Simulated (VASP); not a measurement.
# FeO (Wuestite) (Fm-3m) in VASP: a series of runs

The runs below take FeO (Wuestite) through single point, relaxation of cell and atoms, with r2SCAN.

All numbers are computed with VASP 6.6.1; they aren't measurements. Logs are shortened: lines on timing, memory, paths and dates and some standing lists are left out, and cuts for length are marked.

**1. The cell of the first run**

The structure is cubic, space group Fm-3m (No. 225). The conventional cell has a = 4.264 Å, b = 4.264 Å, c = 4.264 Å, α = 90.00°, β = 90.00°, γ = 90.00°. Fe (site symmetry m-3m) has 6 O at 2.13 Å within 2.8 Å. Within 2.8 Å of O (site symmetry m-3m) lie 6 Fe at 2.13 Å.

**2. Single point, r2SCAN, collinear spin, ferromagnetic start**

File POSCAR:

```
FeO
1.0
    0.0000000000      2.1319931130      2.1319931130
    2.1319931130      0.0000000000      2.1319931130
    2.1319931130      2.1319931130      0.0000000000
Fe O
1 1
Direct
    0.0000000000      0.0000000000      0.0000000000
    0.5000000000      0.5000000000      0.5000000000
```

File INCAR.step1:

```
  ALGO = Normal
  EDIFF = 1E-4
  ENCUT = 520
  GGA = PE
  ISMEAR = 0
  ISPIN = 2
  LASPH = True
  LCHARG = False
  LMAXMIX = 4
  LREAL = False
  LWAVE = True
  MAGMOM = 4 0
  NBANDS = 18
  NELM = 150
  PREC = Accurate
  SIGMA = 0.02
```

File INCAR.step2:

```
  ALGO = Normal
  EDIFF = 1E-7
  ENCUT = 520
  ISIF = 2
  ISMEAR = 0
  ISPIN = 2
  ISTART = 1
  LASPH = True
  LCHARG = True
  LELF = True
  LMAXMIX = 4
  LMIXTAU = True
  LORBIT = 11
  LREAL = False
  LVHAR = True
  LWAVE = False
  MAGMOM = 4 0
  METAGGA = R2SCAN
  NBANDS = 18
  NELM = 150
  PREC = Accurate
  SIGMA = 0.02
```

File KPOINTS:

```
k-points
0
Gamma
  10 10 10
```

Potentials or basis: VASP PAW PBE potentials, release 64 (Fe, O).

Started as:

```console
$ cat potpaw_PBE.64/Fe/POTCAR potpaw_PBE.64/O/POTCAR > POTCAR
$ cp INCAR.step1 INCAR
$ mpirun -np 1 vasp_std > vasp.out
$ cp INCAR.step2 INCAR
$ mpirun -np 1 vasp_std > vasp.out
```

OUTCAR:

```text
EDIFF = 1E-7
   ENCUT = 520
   ISIF = 2
   ISMEAR = 0
   ISPIN = 2
   ISTART = 1
   LASPH = True
   LORBIT = 11
   LREAL = False
   METAGGA = R2SCAN
   NELM = 150
   PREC = Accurate

 ion  position               nearest neighbor table
   1  0.000  0.000  0.000-   2 2.13   2 2.13   2 2.13   2 2.13   2 2.13   2 2.13
   2  0.500  0.500  0.500-   1 2.13   1 2.13   1 2.13   1 2.13   1 2.13   1 2.13

  LATTYP: Found a face centered cubic cell.
 ALAT       =     4.2639862260

  Lattice vectors:

 A1 = (   0.0000000000,   2.1319931130,   2.1319931130)
 A2 = (   2.1319931130,   0.0000000000,   2.1319931130)
 A3 = (   2.1319931130,   2.1319931130,   0.0000000000)

Analysis of symmetry for initial positions (statically):
=====================================================================
 Subroutine PRICEL returns:
 Original cell was already a primitive cell.

 Routine SETGRP: Setting up the symmetry group for a
 face centered cubic supercell.

 Subroutine GETGRP returns: Found 48 space group operations
 (whereof 48 operations were pure point group operations)
 out of a pool of 48 trial point group operations.

The static configuration has the point symmetry O_h .

Analysis of symmetry for dynamics (positions and initial velocities):
=====================================================================
 Subroutine PRICEL returns:
 Original cell was already a primitive cell.

 Routine SETGRP: Setting up the symmetry group for a
 face centered cubic supercell.

 Subroutine GETGRP returns: Found 48 space group operations
 (whereof 48 operations were pure point group operations)
 out of a pool of 48 trial point group operations.

The dynamic configuration has the point symmetry O_h .

Analysis of structural, dynamic, and magnetic symmetry:
=====================================================================
 Subroutine PRICEL returns:
 Original cell was already a primitive cell.

 Routine SETGRP: Setting up the symmetry group for a
 face centered cubic supercell.

 Subroutine GETGRP returns: Found 48 space group operations
 (whereof 48 operations were pure point group operations)
 out of a pool of 48 trial point group operations.

The overall configuration has the point symmetry O_h .

 Subroutine INISYM returns: Found 48 space group operations
 (whereof 48 operations are pure point group operations),
 and found     1 'primitive' translations

----------------------------------------------------------------------------------------

                                     Primitive cell

  volume of cell :      19.3815

  direct lattice vectors                    reciprocal lattice vectors
     0.000000000  2.131993113  2.131993113    -0.234522334  0.234522334  0.234522334
     2.131993113  0.000000000  2.131993113     0.234522334 -0.234522334  0.234522334
     2.131993113  2.131993113  0.000000000     0.234522334  0.234522334 -0.234522334

  length of vectors
     3.015093575  3.015093575  3.015093575     0.406204597  0.406204597  0.406204597

  position of ions in fractional coordinates (direct lattice)
     0.000000000  0.000000000  0.000000000
     0.500000000  0.500000000  0.500000000

  ion indices of the primitive-cell ions
   primitive index   ion index
                 1           1
                 2           2

----------------------------------------------------------------------------------------

 KPOINTS: k-points

Automatic generation of k-mesh.
 Grid dimensions read from file:
 generate k-points for:   10   10   10

 Generating k-lattice:

  Cartesian coordinates                     Fractional coordinates (reciprocal lattice)
    -0.023452233  0.023452233  0.023452233     0.100000000  0.000000000  0.000000000
     0.023452233 -0.023452233  0.023452233     0.000000000  0.100000000  0.000000000
     0.023452233  0.023452233 -0.023452233     0.000000000  0.000000000  0.100000000

  Length of vectors
     0.040620460  0.040620460  0.040620460

  Shift w.r.t. Gamma in fractional coordinates (k-lattice)
     0.000000000  0.000000000  0.000000000

 Subroutine IBZKPT returns following result:
 ===========================================

 Found     47 irreducible k-points:

 Following reciprocal coordinates:
            Coordinates               Weight
  0.000000  0.000000  0.000000      1.000000
  0.100000  0.000000  0.000000      8.000000
  0.200000  0.000000  0.000000      8.000000
  0.300000  0.000000  0.000000      8.000000
  0.400000  0.000000  0.000000      8.000000
  0.500000  0.000000  0.000000      4.000000
[... 16 lines left out ...]
  0.300000  0.300000  0.000000      6.000000
  0.400000  0.300000  0.000000     24.000000
 [... further k-points ...]
   k-points           NKPTS =     47   k-points in BZ     NKDIM =     47   number of bands    NBANDS=     18
   number of dos      NEDOS =    301   number of ions     NIONS =      2
   total plane-waves  NPLWV =  13824
   dimension x,y,z NGX =    24 NGY =   24 NGZ =   24
   dimension x,y,z NGXF=    48 NGYF=   48 NGZF=   48
   ions per type =               1   1
   NGX,Y,Z   is equivalent  to a cutoff of  13.23, 13.23, 13.23 a.u.
   NGXF,Y,Z  is equivalent  to a cutoff of  26.47, 26.47, 26.47 a.u.
 SYSTEM =  unknown system
   PREC   = accura    normal or accurate (medium, high low for compatibility)
   ISTART =      1    job   : 0-new  1-cont  2-samecut
   ICHARG =      0    charge: 1-file 2-atom 10-const
   ISPIN  =      2    spin polarized calculation?
   LNONCOLLINEAR =      F non collinear calculations
   LSORBIT =      F    spin-orbit coupling
   LASPH  =      T    aspherical Exc in radial PAW
   ENCUT  =  520.0 eV  38.22 Ry    6.18 a.u.   5.61  5.61  5.61*2*pi/ulx,y,z
   NELM   =    150;   NELMIN=  2; NELMDL=  0     # of ELM steps
   EDIFF  = 0.1E-06   stopping-criterion for ELM
   LREAL  =      F    real-space projection
   EDIFFG = 0.1E-05   stopping-criterion for IOM
   NSW    =      0    number of steps for IOM
   IBRION =     -1    ionic relax: 0-MD 1-quasi-New 2-CG
   NFREE  =      0    steps in history (QN), initial steepest desc. (CG)
   ISIF   =      2    stress and relaxation
   ISYM   =      2    0-nonsym 1-usesym 2-fastsym
   POTIM  = 0.5000    time-step for ionic-motion
   TEBEG  =    0.0;   TEEND  =   0.0 temperature during run
   PSTRESS=    0.0 pullay stress
   NELECT =      14.0000    total number of electrons
   NUPDOWN=      -1.0000    fix difference up-down
   EMIN   =  10.00;   EMAX   =-10.00  energy-range for DOS
   EFERMI =   0.00;   METHOD = LEGACY
   ISMEAR =     0;   SIGMA  =   0.02  broadening in eV -4-tet -1-fermi 0-gaus
   EFERMI_NEDOS =   21; number of points for ismear=-14 and -15
   IALGO  =     38    algorithm
   IMIX   =      4    mixing-type and parameters
     AMIX     =   0.40;   BMIX     =  1.00
     AMIX_MAG =   1.60;   BMIX_MAG =  1.00
  volume/ion in A,a.u.               =       9.69        65.40
  Fermi-wavevector in a.u.,A,eV,Ry     =   1.468887  2.775794 29.356324  2.157629
  Thomas-Fermi vector in A             =   2.584331
   LORBIT       =     11    0 simple, 1 ext, 2 COOP (PROOUT), +10 PAW based schemes
   METAGGA = R2SCAN    functional components
   LHFCALC =     F    Hartree Fock is set to
   AEXX    =    0.0000 exact exchange contribution
   IVDW    =     0    specifies the selected vdW correction
   LEPSILON=     F    determine dielectric tensor
   LRPA    =     F    only Hartree local field effects (RPA)
 spin polarized calculation
 Gauss-broadening in eV      SIGMA  =   0.02
  energy-cutoff  :      520.00
  volume of cell :       19.38
 maximum number of plane-waves:       544
 NGX is ok and might be reduce to    24
   NGX = 11   NGY = 11   NGZ = 11

 number of electron      13.9999997 magnetization       3.9999997

 Free energy of the ion-electron system (eV)
  ---------------------------------------------------
  ext. energy  EPLUGINS =         0.00000000
  ---------------------------------------------------
  free energy    TOTEN  =       -22.82334922 eV

  energy without entropy =      -22.82290918  energy(sigma->0) =      -22.82312920

 E-fermi :   6.9410     XC(G=0): -12.9747

 val. band max:        6.9400329826   @ k =   0.3000   0.0000   0.0000
 cond. band min:       6.9421251511   @ k =  -0.2000   0.2000   0.0000
 fundamental gap:      0.0020921685
 Fermi energy:         6.9410110772

 spin component 1

 k-point     1 :       0.0000    0.0000    0.0000
  band No.  band energies     occupation
      1     -15.6775      1.00000
      2       2.0072      1.00000
      3       2.0072      1.00000
      4       2.0072      1.00000
      5       2.1126      1.00000
      6       2.1126      1.00000
[... 10 lines left out ...]
     17      28.6313      0.00000
     18      31.3838      0.00000

 k-point     2 :       0.1000    0.0000    0.0000
  band No.  band energies     occupation
      1     -15.5773      1.00000
      2       1.1680      1.00000
      3       1.2057      1.00000
      4       1.2058      1.00000
      5       2.0904      1.00000
      6       2.0904      1.00000
[... 10 lines left out ...]
     17      29.6543      0.00000
     18      33.1337      0.00000

 k-point     3 :       0.2000    0.0000    0.0000
  band No.  band energies     occupation
      1     -15.3039      1.00000
      2      -0.2156      1.00000
      3       0.3557      1.00000
      4       0.3557      1.00000
      5       2.2808      1.00000
      6       2.2808      1.00000
[... 412 lines left out ...]
 k-point    23 :       0.3000    0.3000    0.0000
  band No.  band energies     occupation
      1     -14.8626      1.00000
      2      -1.6133      1.00000
      3       0.9676      1.00000
      4       0.9676      1.00000
      5       1.4173      1.00000
      6       2.3615      1.00000
[... 10 lines left out ...]
     17      35.1660      0.00000
     18      36.8581      0.00000

 k-point    24 :       0.4000    0.3000    0.0000
  band No.  band energies     occupation
      1     -14.6902      1.00000
      2      -1.6720      1.00000
      3       0.3546      1.00000
      4       0.6179      1.00000
      5       1.6903      1.00000
      6       2.6991      1.00000
[... 10 lines left out ...]
     17      36.2236      0.00000
     18      37.3201      0.00000

 [... further k-points ...]

 spin component 2

 k-point     1 :       0.0000    0.0000    0.0000
  band No.  band energies     occupation
      1     -15.1261      1.00000
      2       2.9704      1.00000
      3       2.9704      1.00000
      4       2.9704      1.00000
      5       6.1229      1.00000
      6       6.1231      1.00000
[... 10 lines left out ...]
     17      30.7860      0.00000
     18      32.8629      0.00000

 k-point     2 :       0.1000    0.0000    0.0000
  band No.  band energies     occupation
      1     -15.0207      1.00000
      2       2.2233      1.00000
      3       2.6977      1.00000
      4       2.6977      1.00000
      5       6.2558      1.00000
      6       6.2559      1.00000
[... 10 lines left out ...]
     17      31.5943      0.00000
     18      34.8708      0.00000

 k-point     3 :       0.2000    0.0000    0.0000
  band No.  band energies     occupation
      1     -14.7319      1.00000
      2       0.7707      1.00000
      3       2.1200      1.00000
      4       2.1200      1.00000
      5       6.5142      1.00000
      6       6.5666      1.00000
[... 412 lines left out ...]
 k-point    23 :       0.3000    0.3000    0.0000
  band No.  band energies     occupation
      1     -14.2393      1.00000
      2      -0.5558      1.00000
      3       1.9278      1.00000
      4       1.9278      1.00000
      5       5.1092      1.00000
      6       7.5671      0.00000
[... 10 lines left out ...]
     17      36.4471      0.00000
     18      38.4302      0.00000

 k-point    24 :       0.4000    0.3000    0.0000
  band No.  band energies     occupation
      1     -14.0439      1.00000
      2      -0.7932      1.00000
      3       1.4704      1.00000
      4       1.7231      1.00000
      5       5.2141      1.00000
      6       7.6370      0.00000
[... 10 lines left out ...]
     17      37.2238      0.00000
     18      38.0663      0.00000

 [... further k-points ...]
[... 5 lines left out ...]
  --------------------------------------------------------------------------------------
  -------------------------------------------------------------------------------------
  Total        0.0449408      0.0449408      0.0449408     -0.0000000      0.0000000      0.0000000
  in kB        3.7150431      3.7150431      3.7150431     -0.0000000      0.0000000      0.0000000
  external PRESSURE =       3.7150431 kB  Pullay stress =       0.0000000 kB

 VOLUME and BASIS-vectors are now :
 -----------------------------------------------------------------------------
  energy-cutoff  :      520.00
  volume of cell :       19.38
      direct lattice vectors                 reciprocal lattice vectors
     0.000000000  2.131993113  2.131993113    -0.234522334  0.234522334  0.234522334
     2.131993113  0.000000000  2.131993113     0.234522334 -0.234522334  0.234522334
     2.131993113  2.131993113  0.000000000     0.234522334  0.234522334 -0.234522334

 POSITION                                       TOTAL-FORCE (eV/Angst)
 -----------------------------------------------------------------------------------
      0.00000      0.00000      0.00000         0.000000     -0.000000     -0.000000
      2.13199      2.13199      2.13199         0.000000      0.000000      0.000000
 -----------------------------------------------------------------------------------
    total drift:                                0.000000     -0.000000      0.000000

  FREE ENERGIE OF THE ION-ELECTRON SYSTEM (eV)
  ---------------------------------------------------
  free  energy   TOTEN  =       -22.8233492205 eV

  energy  without entropy=      -22.8229091796  energy(sigma->0) =      -22.82312920

 total charge

# of ion       s       p       d       tot
------------------------------------------
    1        0.289   0.383   6.088   6.760
    2        1.558   3.498   0.000   5.055
--------------------------------------------------
tot          1.847   3.881   6.088  11.815

 magnetization (x)

# of ion       s       p       d       tot
------------------------------------------
    1        0.028   0.018   3.632   3.678
    2        0.031   0.255   0.000   0.286
--------------------------------------------------
tot          0.060   0.272   3.632   3.964
```

Wall time 3.7 min (1 thread of AMD EPYC 7R43 (Zen 3), shared host); peak memory 0.13 GiB.

What came out:

| Item | Value |
| --- | --- |
| Free energy | -22.8233 eV |
| Pressure | 0.4 GPa |
| Band gap on the k mesh | zero (filled and empty bands overlap) |
| Net moment | 4.00 μB per cell |
| Site moments | Fe +3.68; O +0.29 μB |
| Valence electrons inside the program's atomic spheres | Fe 6.76; O 5.05 |

Levels at points of the mesh, in eV from the Fermi level:
Spin up:
```tsv
k point	band 6	band 7	band 8	band 9	band 10	band 11	band 12	band 13
(0.00, 0.00, 0.00)	-4.83	-4.66	-4.66	-4.66	0.14	15.81	17.36	17.36
(0.50, 0.00, 0.00)	-4.13	-3.47	-1.16	-1.16	4.19	8.90	12.99	12.99
(0.50, 0.50, 0.00)	-4.45	-3.89	-3.85	-3.85	5.52	9.16	10.80	15.49
```
Spin down:
| k point | band 2 | band 3 | band 4 | band 5 | band 6 | band 7 | band 8 | band 9 |
| --- | --- | --- | --- | --- | --- | --- | --- | --- |
| (0.00, 0.00, 0.00) | -3.97 | -3.97 | -3.97 | -0.82 | -0.82 | -0.82 | 0.55 | 0.55 |
| (0.50, 0.00, 0.00) | -8.94 | -5.90 | -5.90 | 0.43 | 0.43 | 0.63 | 3.29 | 3.29 |
| (0.50, 0.50, 0.00) | -7.82 | -5.23 | -5.23 | -2.32 | 0.79 | 0.79 | 1.16 | 1.64 |

Caveat: the PAW data sets were made with another functional, which shifts forces and pressure a little; a cell with one magnetic atom can't hold antiferromagnetic order, which such compounds often take; semilocal functionals often make such compounds metallic where correlation or magnetic order opens a gap, which also shifts bond lengths. With open d or f shells a metallic result of r2SCAN can be an artefact of self-interaction; +U or a hybrid may open a gap.

[end of part 1 of 2]
